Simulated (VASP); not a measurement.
# KCaCl3 (Pm-3m) in VASP: vibrations by perturbation theory with LDA

Aim: the vibrations by perturbation theory of KCaCl3 with LDA.

Everything below comes from runs of VASP 6.6.1. Logs are shortened: lines on timing, memory, paths and dates and some standing lists are left out, and cuts for length are marked.

## Step 1: The cell of the first run

The structure is cubic, space group Pm-3m (No. 221). Conventional cell: a = 5.194 Å, b = 5.194 Å, c = 5.194 Å, α = 90.00°, β = 90.00°, γ = 90.00°. K (site symmetry m-3m) has 12 Cl at 3.67 Å and 8 Ca at 4.50 Å within 4.8 Å. Ca (site symmetry m-3m) has 6 Cl at 2.60 Å within 3.4 Å. Cl (site symmetry 4/mmm) has 2 Ca at 2.60 Å within 3.4 Å.

## Step 2: Vibrations by perturbation theory, LDA

The input, INCAR:

```
PREC = Accurate
ENCUT = 520
EDIFF = 1E-8
ISMEAR = 0
SIGMA = 0.01
LREAL = F
LASPH = T
NELM = 60
ALGO = Normal
ISIF = 2
LWAVE = F
LCHARG = F
NBANDS = 28
IBRION = 8
NSW = 1
LEPSILON = T
```

The input, KPOINTS:

```
Automatic mesh
0
Gamma
  4 4 4
```

The input, POSCAR:

```
KCaCl3
1.0
    5.1942792612      0.0000000000      0.0000000000
    0.0000000000      5.1942792612      0.0000000000
    0.0000000000      0.0000000000      5.1942792612
K Ca Cl
1 1 3
Direct
    0.0000000000      0.0000000000      0.0000000000
    0.5000000000      0.5000000000      0.5000000000
    0.0000000000      0.5000000000      0.5000000000
    0.5000000000      0.0000000000      0.5000000000
    0.5000000000      0.5000000000      0.0000000000
```

Potentials or basis: VASP PAW LDA potentials, release 64 (K_sv, Ca_sv, Cl).

Started as:

```bash
> cat potpaw_LDA.64/K_sv/POTCAR potpaw_LDA.64/Ca_sv/POTCAR potpaw_LDA.64/Cl/POTCAR > POTCAR
> mpirun -np 1 vasp_std > vasp.out
```

OUTCAR:

```text
PREC = Accurate
   ENCUT = 520
   EDIFF = 1E-8
   ISMEAR = 0
   LREAL = F
   LASPH = T
   NELM = 60
   ISIF = 2
   IBRION = 8
   NSW = 1
   LEPSILON = T

 ion  position               nearest neighbor table
   1  0.000  0.000  0.000-
   2  0.500  0.500  0.500-   3 2.60   4 2.60   5 2.60   5 2.60   4 2.60   3 2.60
   3  0.000  0.500  0.500-   2 2.60   2 2.60
   4  0.500  0.000  0.500-   2 2.60   2 2.60
   5  0.500  0.500  0.000-   2 2.60   2 2.60

  LATTYP: Found a simple cubic cell.
 ALAT       =     5.1942792612

  Lattice vectors:

 A1 = (   5.1942792612,   0.0000000000,   0.0000000000)
 A2 = (   0.0000000000,   5.1942792612,   0.0000000000)
 A3 = (   0.0000000000,   0.0000000000,   5.1942792612)

Analysis of symmetry for initial positions (statically):
=====================================================================
 Subroutine PRICEL returns:
 Original cell was already a primitive cell.

 Routine SETGRP: Setting up the symmetry group for a
 simple cubic supercell.

 Subroutine GETGRP returns: Found 48 space group operations
 (whereof 48 operations were pure point group operations)
 out of a pool of 48 trial point group operations.

The static configuration has the point symmetry O_h .

Analysis of symmetry for dynamics (positions and initial velocities):
=====================================================================
 Subroutine PRICEL returns:
 Original cell was already a primitive cell.

 Routine SETGRP: Setting up the symmetry group for a
 simple cubic supercell.

 Subroutine GETGRP returns: Found 48 space group operations
 (whereof 48 operations were pure point group operations)
 out of a pool of 48 trial point group operations.

The dynamic configuration has the point symmetry O_h .

 Subroutine INISYM returns: Found 48 space group operations
 (whereof 48 operations are pure point group operations),
 and found     1 'primitive' translations

----------------------------------------------------------------------------------------

                                     Primitive cell

  volume of cell :     140.1444

  direct lattice vectors                    reciprocal lattice vectors
     5.194279261  0.000000000  0.000000000     0.192519491  0.000000000  0.000000000
     0.000000000  5.194279261  0.000000000     0.000000000  0.192519491  0.000000000
     0.000000000  0.000000000  5.194279261     0.000000000  0.000000000  0.192519491

  length of vectors
     5.194279261  5.194279261  5.194279261     0.192519491  0.192519491  0.192519491

  position of ions in fractional coordinates (direct lattice)
     0.000000000  0.000000000  0.000000000
     0.500000000  0.500000000  0.500000000
     0.000000000  0.500000000  0.500000000
     0.500000000  0.000000000  0.500000000
     0.500000000  0.500000000  0.000000000

  ion indices of the primitive-cell ions
   primitive index   ion index
                 1           1
[... 506 lines left out ...]

 INTERNAL STRAIN TENSOR  FOR ION    3  DIRECTION 2   (eV/Angst):
 -----------------------------------------------------------------------------
    -0.00462  0.00000  0.00000
     0.00000  0.00440  0.00000
     0.00000  0.00000  0.00195

 MACROSCOPIC STATIC DIELECTRIC TENSOR (including local field effects in DFT)
 ------------------------------------------------------
           2.775318    -0.000000     0.000000
           0.000000     2.775318     0.000000
           0.000000    -0.000000     2.775318
 ------------------------------------------------------

 PIEZOELECTRIC TENSOR (including local field effects)  for field in x, y, z        (e  Angst)
          XX          YY          ZZ          XY          YZ          ZX
  --------------------------------------------------------------------------------
  x     0.00000     0.00000     0.00000     0.00000     0.00000     0.00000
  y     0.00000     0.00000     0.00000     0.00000     0.00000     0.00000
  z     0.00000     0.00000     0.00000     0.00000     0.00000     0.00000

 PIEZOELECTRIC TENSOR (including local field effects)  for field in x, y, z        (C/m^2)
          XX          YY          ZZ          XY          YZ          ZX
  --------------------------------------------------------------------------------
  x     0.00000     0.00000     0.00000     0.00000     0.00000     0.00000
  y     0.00000     0.00000     0.00000     0.00000     0.00000     0.00000
  z     0.00000     0.00000     0.00000     0.00000     0.00000     0.00000

 BORN EFFECTIVE CHARGES (including local field effects) (in |e|, cummulative output)
 ---------------------------------------------------------------------------------
 ion    1
    1     1.28374     0.00000     0.00000
    2     0.00000     1.28374     0.00000
    3     0.00000     0.00000     1.28374
 ion    2
    1     2.40574     0.00000    -0.00000
    2     0.00000     2.40574     0.00000
    3     0.00000    -0.00000     2.40574
 ion    3
    1    -1.96069     0.00000     0.00000
    2    -0.00000    -0.86439    -0.00000
    3    -0.00000    -0.00000    -0.86439
 ion    4
    1    -0.86439    -0.00000    -0.00000
    2    -0.00000    -1.96069     0.00000
    3     0.00000    -0.00000    -0.86439
 ion    5
    1    -0.86439    -0.00000     0.00000
    2     0.00000    -0.86439    -0.00000
    3     0.00000     0.00000    -1.96069

 INTERNAL STRAIN TENSOR FOR ION    5 for displacements in x,y,z  (eV/Angst):
          X           Y           Z          XY          YZ          ZX
  --------------------------------------------------------------------------------
  x     0.00000     0.00000     0.00000     0.00000     0.00000     0.00000
  y     0.00000     0.00000     0.00000     0.00000     0.00000     0.00000
  z     0.00000     0.00000     0.00000     0.00000     0.00000     0.00000

 SECOND DERIVATIVES (NOT SYMMETRIZED)
 ------------------------------------
               1X          1Y          1Z          2X          2Y          2Z          3X          3Y          3Z          4X          4Y          4Z          5X          5Y          5Z
  1X     0.189754   -0.000000    0.000000    0.223438    0.000000   -0.000000    0.159824   -0.000000    0.000000   -0.286508   -0.000000    0.000000   -0.286508    0.000000   -0.000000
  1Y    -0.000000    0.189754    0.000000    0.000000    0.223438    0.000000   -0.000000   -0.286508   -0.000000   -0.000000    0.159824    0.000000    0.000000   -0.286508   -0.000000
  1Z    -0.000000   -0.000000    0.189754    0.000000    0.000000    0.223438    0.000000    0.000000   -0.286508    0.000000    0.000000   -0.286508   -0.000000   -0.000000    0.159824
  2X     0.235122   -0.000000   -0.000000   -6.765879   -0.000000   -0.000000    6.770331    0.000000    0.000000   -0.119787   -0.000000    0.000000   -0.119787   -0.000000    0.000000
  2Y    -0.000000    0.235122    0.000000   -0.000000   -6.765879    0.000000   -0.000000   -0.119787   -0.000000    0.000000    6.770331   -0.000000    0.000000   -0.119787   -0.000000
  2Z     0.000000    0.000000    0.235122   -0.000000   -0.000000   -6.765879    0.000000    0.000000   -0.119787   -0.000000    0.000000   -0.119787    0.000000    0.000000    6.770331
  3X     0.153823   -0.000000   -0.000000    6.781839    0.000000   -0.000000   -8.507377   -0.000000    0.000000    0.785857   -0.000000    0.000000    0.785857   -0.000000    0.000000
  3Y     0.000000   -0.293011    0.000000    0.000000   -0.162703    0.000000    0.000000   -0.146438    0.000000    0.000000    0.787070    0.000000    0.000000   -0.184918    0.000000
  3Z     0.000000    0.000000   -0.293011    0.000000    0.000000   -0.162703    0.000000    0.000000   -0.146438    0.000000    0.000000   -0.184918    0.000000    0.000000    0.787070
  4X    -0.293011    0.000000    0.000000   -0.162703    0.000000    0.000000    0.787070    0.000000    0.000000   -0.146438    0.000000    0.000000   -0.184918    0.000000    0.000000
  4Y    -0.000000    0.153823   -0.000000    0.000000    6.781839   -0.000000   -0.000000    0.785857    0.000000   -0.000000   -8.507377    0.000000   -0.000000    0.785857    0.000000
  4Z     0.000000    0.000000   -0.293011    0.000000    0.000000   -0.162703    0.000000    0.000000   -0.184918    0.000000    0.000000   -0.146438    0.000000    0.000000    0.787070
  5X    -0.293011    0.000000    0.000000   -0.162703    0.000000    0.000000    0.787070    0.000000    0.000000   -0.184918    0.000000    0.000000   -0.146438    0.000000    0.000000
  5Y     0.000000   -0.293011    0.000000    0.000000   -0.162703    0.000000    0.000000   -0.184918    0.000000    0.000000    0.787070    0.000000    0.000000   -0.146438    0.000000
  5Z    -0.000000   -0.000000    0.153823   -0.000000   -0.000000    6.781839    0.000000    0.000000    0.785857    0.000000    0.000000    0.785857    0.000000    0.000000   -8.507377

 Eigenvectors and eigenvalues of the dynamical matrix
 ----------------------------------------------------

   1 f  =    9.758563 THz    61.314859 2PiTHz  325.510622 cm-1    40.358155 meV
             X         Y         Z           dx          dy          dz
      0.000000  0.000000  0.000000     0.000005   -0.001014   -0.000000
      2.597140  2.597140  2.597140     0.003391   -0.630668    0.000000
      0.000000  2.597140  2.597140    -0.004155   -0.051303    0.000000
      2.597140  0.000000  2.597140     0.000276    0.772634    0.000000
      2.597140  2.597140  0.000000     0.000276   -0.051303    0.000000
[... 105 lines left out ...]
  15 f/i=    1.676746 THz    10.535308 2PiTHz   55.930238 cm-1     6.934463 meV
             X         Y         Z           dx          dy          dz
      0.000000  0.000000  0.000000     0.035799    0.003281    0.825550
      2.597140  2.597140  2.597140    -0.001864   -0.000171   -0.042984
      0.000000  2.597140  2.597140    -0.003732   -0.001558   -0.391995
      2.597140  0.000000  2.597140    -0.016998   -0.000342   -0.391995
      2.597140  2.597140  0.000000    -0.016998   -0.001558   -0.086059

--------------------------------------------------------------------------------------------------------

 MACROSCOPIC STATIC DIELECTRIC TENSOR IONIC CONTRIBUTION
 ------------------------------------------------------
           1.433010    -0.000000    -0.000000
          -0.000000     1.433010    -0.000000
          -0.000000    -0.000000     1.433010
 ------------------------------------------------------

 ELASTIC MODULI CONTR FROM IONIC RELAXATION (kBar)
 Direction    XX          YY          ZZ          XY          YZ          ZX
 --------------------------------------------------------------------------------
 XX           0.0000      0.0000      0.0000      0.0000      0.0000      0.0000
 YY           0.0000      0.0000      0.0000      0.0000      0.0000      0.0000
 ZZ           0.0000      0.0000      0.0000      0.0000      0.0000      0.0000
 XY           0.0000      0.0000      0.0000      0.0000      0.0000      0.0000
 YZ           0.0000      0.0000      0.0000      0.0000      0.0000      0.0000
 ZX           0.0000      0.0000      0.0000      0.0000      0.0000      0.0000
 --------------------------------------------------------------------------------

 PIEZOELECTRIC TENSOR IONIC CONTR  for field in x, y, z        (C/m^2)
          XX          YY          ZZ          XY          YZ          ZX
  --------------------------------------------------------------------------------
  x     0.00000     0.00000     0.00000     0.00000     0.00000     0.00000
  y     0.00000     0.00000     0.00000     0.00000     0.00000     0.00000
  z     0.00000     0.00000     0.00000     0.00000     0.00000     0.00000
```

Run time: 20 min. Hardware: 1 thread of Intel Xeon Platinum 8375C at 2.90GHz (Ice Lake), shared host; peak memory 0.51 GiB.

What came out:

```
Electronic dielectric tensor (diagonal)                 : 2.78
Born charges (mean of the diagonal)                     : K +1.28; Ca +2.41; Cl -1.23 e
Highest phonon frequency at Γ, LO-TO splitting left out : 326 cm⁻¹
Most unstable mode                                      : 56i cm⁻¹
```

Phonon frequencies in cm⁻¹ (negative: imaginary):
```
              q point                                            frequencies
(0.000, 0.000, 0.000)  -56 -56 -56 -17 -17 -17 -1 -1 -1 98 98 98 326 326 326
```

Electronic dielectric tensor:
```
2.78 0.00 0.00
0.00 2.78 0.00
0.00 0.00 2.78
```

Born effective charge tensors (e):
atom 1, K
```
1.28 0.00 0.00
0.00 1.28 0.00
0.00 0.00 1.28
```
atom 2, Ca
```
2.41 0.00 0.00
0.00 2.41 0.00
0.00 0.00 2.41
```
atom 3, Cl
```
-1.96  0.00  0.00
 0.00 -0.86  0.00
 0.00  0.00 -0.86
```
atom 4, Cl
```
-0.86  0.00  0.00
 0.00 -1.96  0.00
 0.00  0.00 -0.86
```
atom 5, Cl
```
-0.86  0.00  0.00
 0.00 -0.86  0.00
 0.00  0.00 -1.96
```

Caveat: some modes are imaginary.
